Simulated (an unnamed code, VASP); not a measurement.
**Sn: VASP beside the unnamed code**

Aim: how closely do two programs agree when they are given the same cell, functional and k mesh? The structure shown is the end of the unnamed-code relaxation below.

Calculated with the unnamed code; plane waves, with VASP 6.6.1 beside it; r2SCAN.

## Step 1: Set-up

Symmetry: Imma, No. 74, orthorhombic system. Conventional cell: a = 4.643 Å, b = 4.691 Å, c = 6.538 Å, α = 90.00°, β = 90.00°, γ = 90.00°. Sn has 4 Sn at 2.84 to 2.85 Å nearest.

## Step 2: unnamed code: relaxation, r2SCAN

The unnamed code runs on its PAW soft_1 files.

This run makes the geometry at which the two programs are then compared.

Input file input.yaml:

```yaml
crystal:
  lattice:
    - [0.0164196695, 3.3003535785, 3.2839339089]
    - [3.3003535785, 0.0164196695, 3.2839339089]
    - [3.316773248, 3.316773248, 0.0]
  atoms:
    - { symbol: Sn, position: [0.4999641386, 0.4999641386, 0.4999641386] }
    - { symbol: Sn, position: [0.7500358614, 0.7500358614, 0.7500358614] }
  conventional_axes: [[0, 0, 1], [1, -1, 0], [1, 1, -1]]
kpoints:
  mp_grid: { grid: [12, 12, 12], shift: [0.5, 0.5, 0.5] }
hamiltonian:
  xc: r2scan
  pseudopotentials: { kind: paw, paw: { folder: soft_1 } }
scf:
  occupations: { method: gaussian, width: 0.015 }
output:
  forces: true
  stress: true
  eigenvalues: true
relax:
  adjacent_minimum: "off"
  f_tol: 0.001
  max_steps: 60
  cell: { stress_tol: 0.01, fix: [a, angles] }
```

Launch:

```
$ dft run input.yaml --threads 4 --pin off --max-ram 10240MiB --backend cpu --events-out ev --progress --plain --runs-dir out
```

Numbers of over 12 decimals in the logs are rounded to 6 here.

Log:

```text
Engine: dft, x86_64-unknown-linux-gnu
Pseudopotentials: kind: paw
Pseudopotential: Sn, paw, valence charge 14, recommended cutoff 500 eV (meta_gga), soft_1/Sn.paw
Functional definition: r2SCAN
  parameter k0 = 0.174
  parameter k1 = 0.065
  parameter a1 = 4.9479
  exchange = r2scan_x(k0 = k0, k1 = k1, a1 = a1)
  correlation = r2scan_c
Crystal: 2 atoms, lattice volume = 71.538 Å³
Basis set: ecut = 500 eV, 1823 PW (Γ), exchange–correlation on 144×144×144 points (64 copies of the dense FFT grid, shifted against one another)
Bands: 18, of which v1, the nominal top of the filled ones, is band 14 counted from 1 (13 counted from 0)
Symmetry: 4 space group operations
Space group: C2/m (ITA 12), of the structure as read, at distance tolerance 4.2e-5 Å
k-points: 468 of 1728
Non-local potential: Sn, projectors of the file, l = 0: 2, l = 1: 2, l = 2: 2, l = 3: 1
PAW form: soft (Blöchl's): semilocal exchange-correlation on the pseudo side does not see the compensation charge
PAW frozen core: Sn, regenerated for the run's functional (the file was generated under x = pbe(κ = 0.804, μ = 0.219515), c = pbe(β = 0.066725))
PAW one-centre angular grid: Sn, 590 points (default); XC on 160 Gauss nodes
Initial density: superposition of atomic densities (chi_scale 0.1, normalization cell)
Initial wavefunctions: pseudopotential atomic-orbital guess
Functional: x = r2scan, c = r2scan; τ floored in thin density (d = 2e-4 eV/Å³)
iter 1 solved again at ethr=1.12e-3 eV; its pass at ethr=3.10e-3 eV (dr2=3.12e-1 eV) is discarded
SCF iter   1: F=—  HF=-12077.335941 eV  |F-HF|=—  |Δ(HF+E_count)|=         —  Δρ=2.11e-2  dr2=3.15e-1  dr2_τ=3.77e-3  ethr=1.12e-3  ⟨swp⟩=1.0  Hψ=58499  notcnv=0
preconditioner: auto → none  [insulator: Δε(μ)=0.040 eV  Ē_g=20.759 eV  σ=0.015 eV  W_gap=0.94  n_scr=14 (ndim 8)  ℏωp=23.2 eV  f_vac=0.012  D(μ)=0.03/eV (n_scr^D=0)  ε∞_Penn≈2.3]
SCF iter   2: F=—  HF=-12077.390917 eV  |F-HF|=—  |Δ(HF+E_count)|=   5.50e-2  Δρ=1.09e-2  dr2=7.22e-2  dr2_τ=7.72e-4  ethr=1.12e-3  ⟨swp⟩=2.0  Hψ=10295  notcnv=0
SCF iter   3: F=—  HF=-12077.408110 eV  |F-HF|=—  |Δ(HF+E_count)|=   1.72e-2  Δρ=7.87e-4  dr2=1.61e-4  dr2_τ=1.44e-5  ethr=2.58e-4  ⟨swp⟩=3.0  Hψ=16854  notcnv=0
SCF iter   4: F=—  HF=-12077.408261 eV  |F-HF|=—  |Δ(HF+E_count)|=   1.51e-4  Δρ=1.67e-4  dr2=1.77e-5  dr2_τ=7.44e-7  ethr=5.74e-7  ⟨swp⟩=2.0  Hψ=16612  notcnv=0
SCF iter   5: F=—  HF=-12077.408260 eV  |F-HF|=—  |Δ(HF+E_count)|=   3.19e-7  Δρ=5.19e-5  dr2=1.02e-6  dr2_τ=4.52e-8  ethr=6.32e-8  ⟨swp⟩=2.0  Hψ=14976  notcnv=0
SCF iter   6: F=-12077.408261 eV  HF=-12077.408261 eV  |F-HF|=9.33e-10  |Δ(HF+E_count)|=   5.11e-7  Δρ=5.75e-6  dr2=1.32e-8  dr2_τ=3.51e-10  ethr=3.57e-10  ⟨swp⟩=7.5  Hψ=42597  notcnv=0
SCF 1 converged in 6 iterations: F = -12077.408261 eV  dr2 = 1.32e-8
  greatest PAW one-centre occupation: 0.989 electrons in one spin orbital (limit 2), on the Sn atom at site 1 (counted from 0), in its partial waves of l = 2
relax step   1: F+E_penalty+E_count = -12077.40826071 eV  Δ(F+E_penalty+E_count) = +0.000e0 eV  max|allowed force component| = 7.617e-2 eV/Å  Δτ_max = 0.0000 Å  P = -0.410 GPa  Ω = 71.538 Å³  fix = [a, alpha, beta, gamma]  reactions: a -0.969 GPa; beta +0.011 GPa/rad  (6 SCF iters, dr2 threshold 1.00e-7 eV, accepted)
[...]
relax step   3: F+E_penalty+E_count = -12077.40888657 eV  Δ(F+E_penalty+E_count) = -6.259e-4 eV  max|allowed force component| = 5.760e-3 eV/Å  Δτ_max = 0.0048 Å  P = -0.299 GPa  Ω = 71.335 Å³  energy of the carried Pulay correction = +4.471e-6 eV  fix = [a, alpha, beta, gamma]  reactions: a -0.741 GPa; beta +0.012 GPa/rad  (9 SCF iters, accepted)
[...]
relax step   4: F+E_penalty+E_count = -12077.40893939 eV  Δ(F+E_penalty+E_count) = -5.282e-5 eV  max|allowed force component| = 4.174e-3 eV/Å  Δτ_max = 0.0008 Å  P = -0.233 GPa  Ω = 71.220 Å³  energy of the carried Pulay correction = +7.010e-6 eV  fix = [a, alpha, beta, gamma]  reactions: a -0.676 GPa; beta +0.012 GPa/rad  (4 SCF iters, dr2 threshold 4.30e-8 eV, accepted)
[...]
relax step   5: F+E_penalty+E_count = -12077.40895244 eV  Δ(F+E_penalty+E_count) = -1.305e-5 eV  max|allowed force component| = 7.134e-4 eV/Å  Δτ_max = 0.0005 Å  P = -0.222 GPa  Ω = 71.203 Å³  energy of the carried Pulay correction = +7.404e-6 eV  fix = [a, alpha, beta, gamma]  reactions: a -0.668 GPa; beta +0.012 GPa/rad  (4 SCF iters, dr2 threshold 3.85e-9 eV, accepted)
[...]
relax step   6: F+E_penalty+E_count = -12077.40894485 eV  Δ(F+E_penalty+E_count) = +7.591e-6 eV  max|allowed force component| = 6.939e-4 eV/Å  Δτ_max = 0.0000 Å  P = -0.222 GPa  Ω = 71.203 Å³  fix = [a, alpha, beta, gamma]  reactions: a -0.668 GPa; beta +0.012 GPa/rad  stress off target by 4.63e-3 GPa on what of the cell is left free  SCF on the basis re-selected at this cell (its energy is not comparable with the rows above)  (5 SCF iters)
basis re-selected at this cell: Δ(F+E_penalty+E_count) = +7.591e-6 eV, ΔP = +0.000 GPa vs the last step (what re-selecting the basis moved, of the pressure what is left beyond the Pulay correction that the steps carried, after the strain that the cell walked since its last selection, with what the two solves' SCF thresholds leave and, on support functions, any second-order correction that the steps lacked; it is no m [...]
SCF converged after 5 iterations
Free energy (F): -12077.408945 eV
Harris-Foulkes:  -12077.408945 eV  (|F-HF|=1.82e-12)
Internal energy: -12077.408945 eV  (E = F + TS)
E sigma→0 (E₀):  -12077.408945 eV
Fermi energy:    7.345892 eV
--- Per-component energies (eV) ---
  E_band       = -277.618721
  E_kinetic    = 333.938250
  E_local      = -2668.786585  (includes V_loc(G=0)·N_el)
  E_nonlocal   = 289.060052
  E_hartree    = 1297.513920
  E_xc         = -229.159358
  E_vxc        = -168.468269  (∫ρ·V_xc dr)
  E_paw        = -8790.650274  (= ΣΔE_a)
  E_vpaw       = -669.469012  (= ΣTr[D̂ρ^β])
  E_aug_tail   = 0.000195  (compensation charges beyond the density's cutoff)
  E_vtau       = 11.078820  (kinetic-family band-sum trace: ∫τ·v_τ [+ j·A + Jᵃ·Aᵃ] dr)
  E_ewald      = -2310.795788
  E_core_change = 1.470642  (= ΣΔE_core)
  E_smearing   = -0.000000  (= −TS)
  E_closure    = -0.000000  (closes the sum)
  Σ components = -12077.408945   (vs F -12077.408945, Δ=0.00e0)
--- Forces (eV/Å), atoms counted from 1 ---
  atom   1  Sn    -0.00000232    -0.00000232    -0.00069393
  atom   2  Sn     0.00000232     0.00000232     0.00069393
  max |Σ_I F_I| component: 1.08e-19 eV/Å
--- Stress (GPa, compression-positive) ---
       -0.331736      -0.336362      -0.008668
       -0.336362      -0.331736      -0.008668
       -0.008668      -0.008668      -0.003262
  P = ⅓ Tr σ = -0.2222 GPa (-2.222 kbar)
--- Band table (eV; the first three rows and the last of 468) ---
  k-point 0: bands = [... 10 lower, -3.5331, 6.2757, 7.2720, 7.2836, 7.5452, 9.5393, 9.5708, 9.6130]
  k-point 1: bands = [... 10 lower, -3.4438, 5.3552, 6.9081, 7.2096, 8.0321, 9.7104, 9.7771, 10.0610]
  k-point 2: bands = [... 10 lower, -3.2234, 4.1242, 6.5293, 6.9316, 8.0859, 10.0527, 10.2625, 10.9653]
  k-point 467: bands = [... 10 lower, -1.8785, 0.8629, 5.4854, 6.0378, 8.0130, 10.5735, 10.8757, 13.5288]
--- Relaxed structure (5 steps of the walk, 4 accepted, 1 SCFs on fresh bases) ---
  F+E_penalty+E_count = -12077.40894485 eV   max|allowed force component| = 6.939e-4 eV/Å   (the final SCF, on the basis selected at the relaxed cell)
  cell:  # Å, volume = 71.2026 Å³
    - [0.016738, 3.300035, 3.269187]
    - [3.300035, 0.016738, 3.269187]
    - [3.316773, 3.316773, 0.0]
  atoms:
    - { symbol: Sn, position: [0.500748, 0.500748, 0.499172] }
    - { symbol: Sn, position: [0.749252, 0.749252, 0.750828] }
```

Wall time 77 s (4 threads of AMD EPYC 7B13 (Zen 3), shared host); peak memory 1.2 GiB.

The column dr2 measures how far the density is from self-consistency, as an energy; F and HF (Harris–Foulkes) agree once it is small.

(Continued in part 2 of 3.)

[Lines on the potential files, build, host, timing and source positions are cut from VASP's logs without a mark.]

[Logs are printed without paths, hosts, clocks, repeated set-up lines and the standing remarks that a program may print on its own settings, such as how far it seeks lower states.]

[Hosts, paths, dates, database ids (printed as entryN), source tags and the programs' standing remarks are cut or masked in the printed files.]

[VASP runs that did not converge can be left out without a line of their own.]
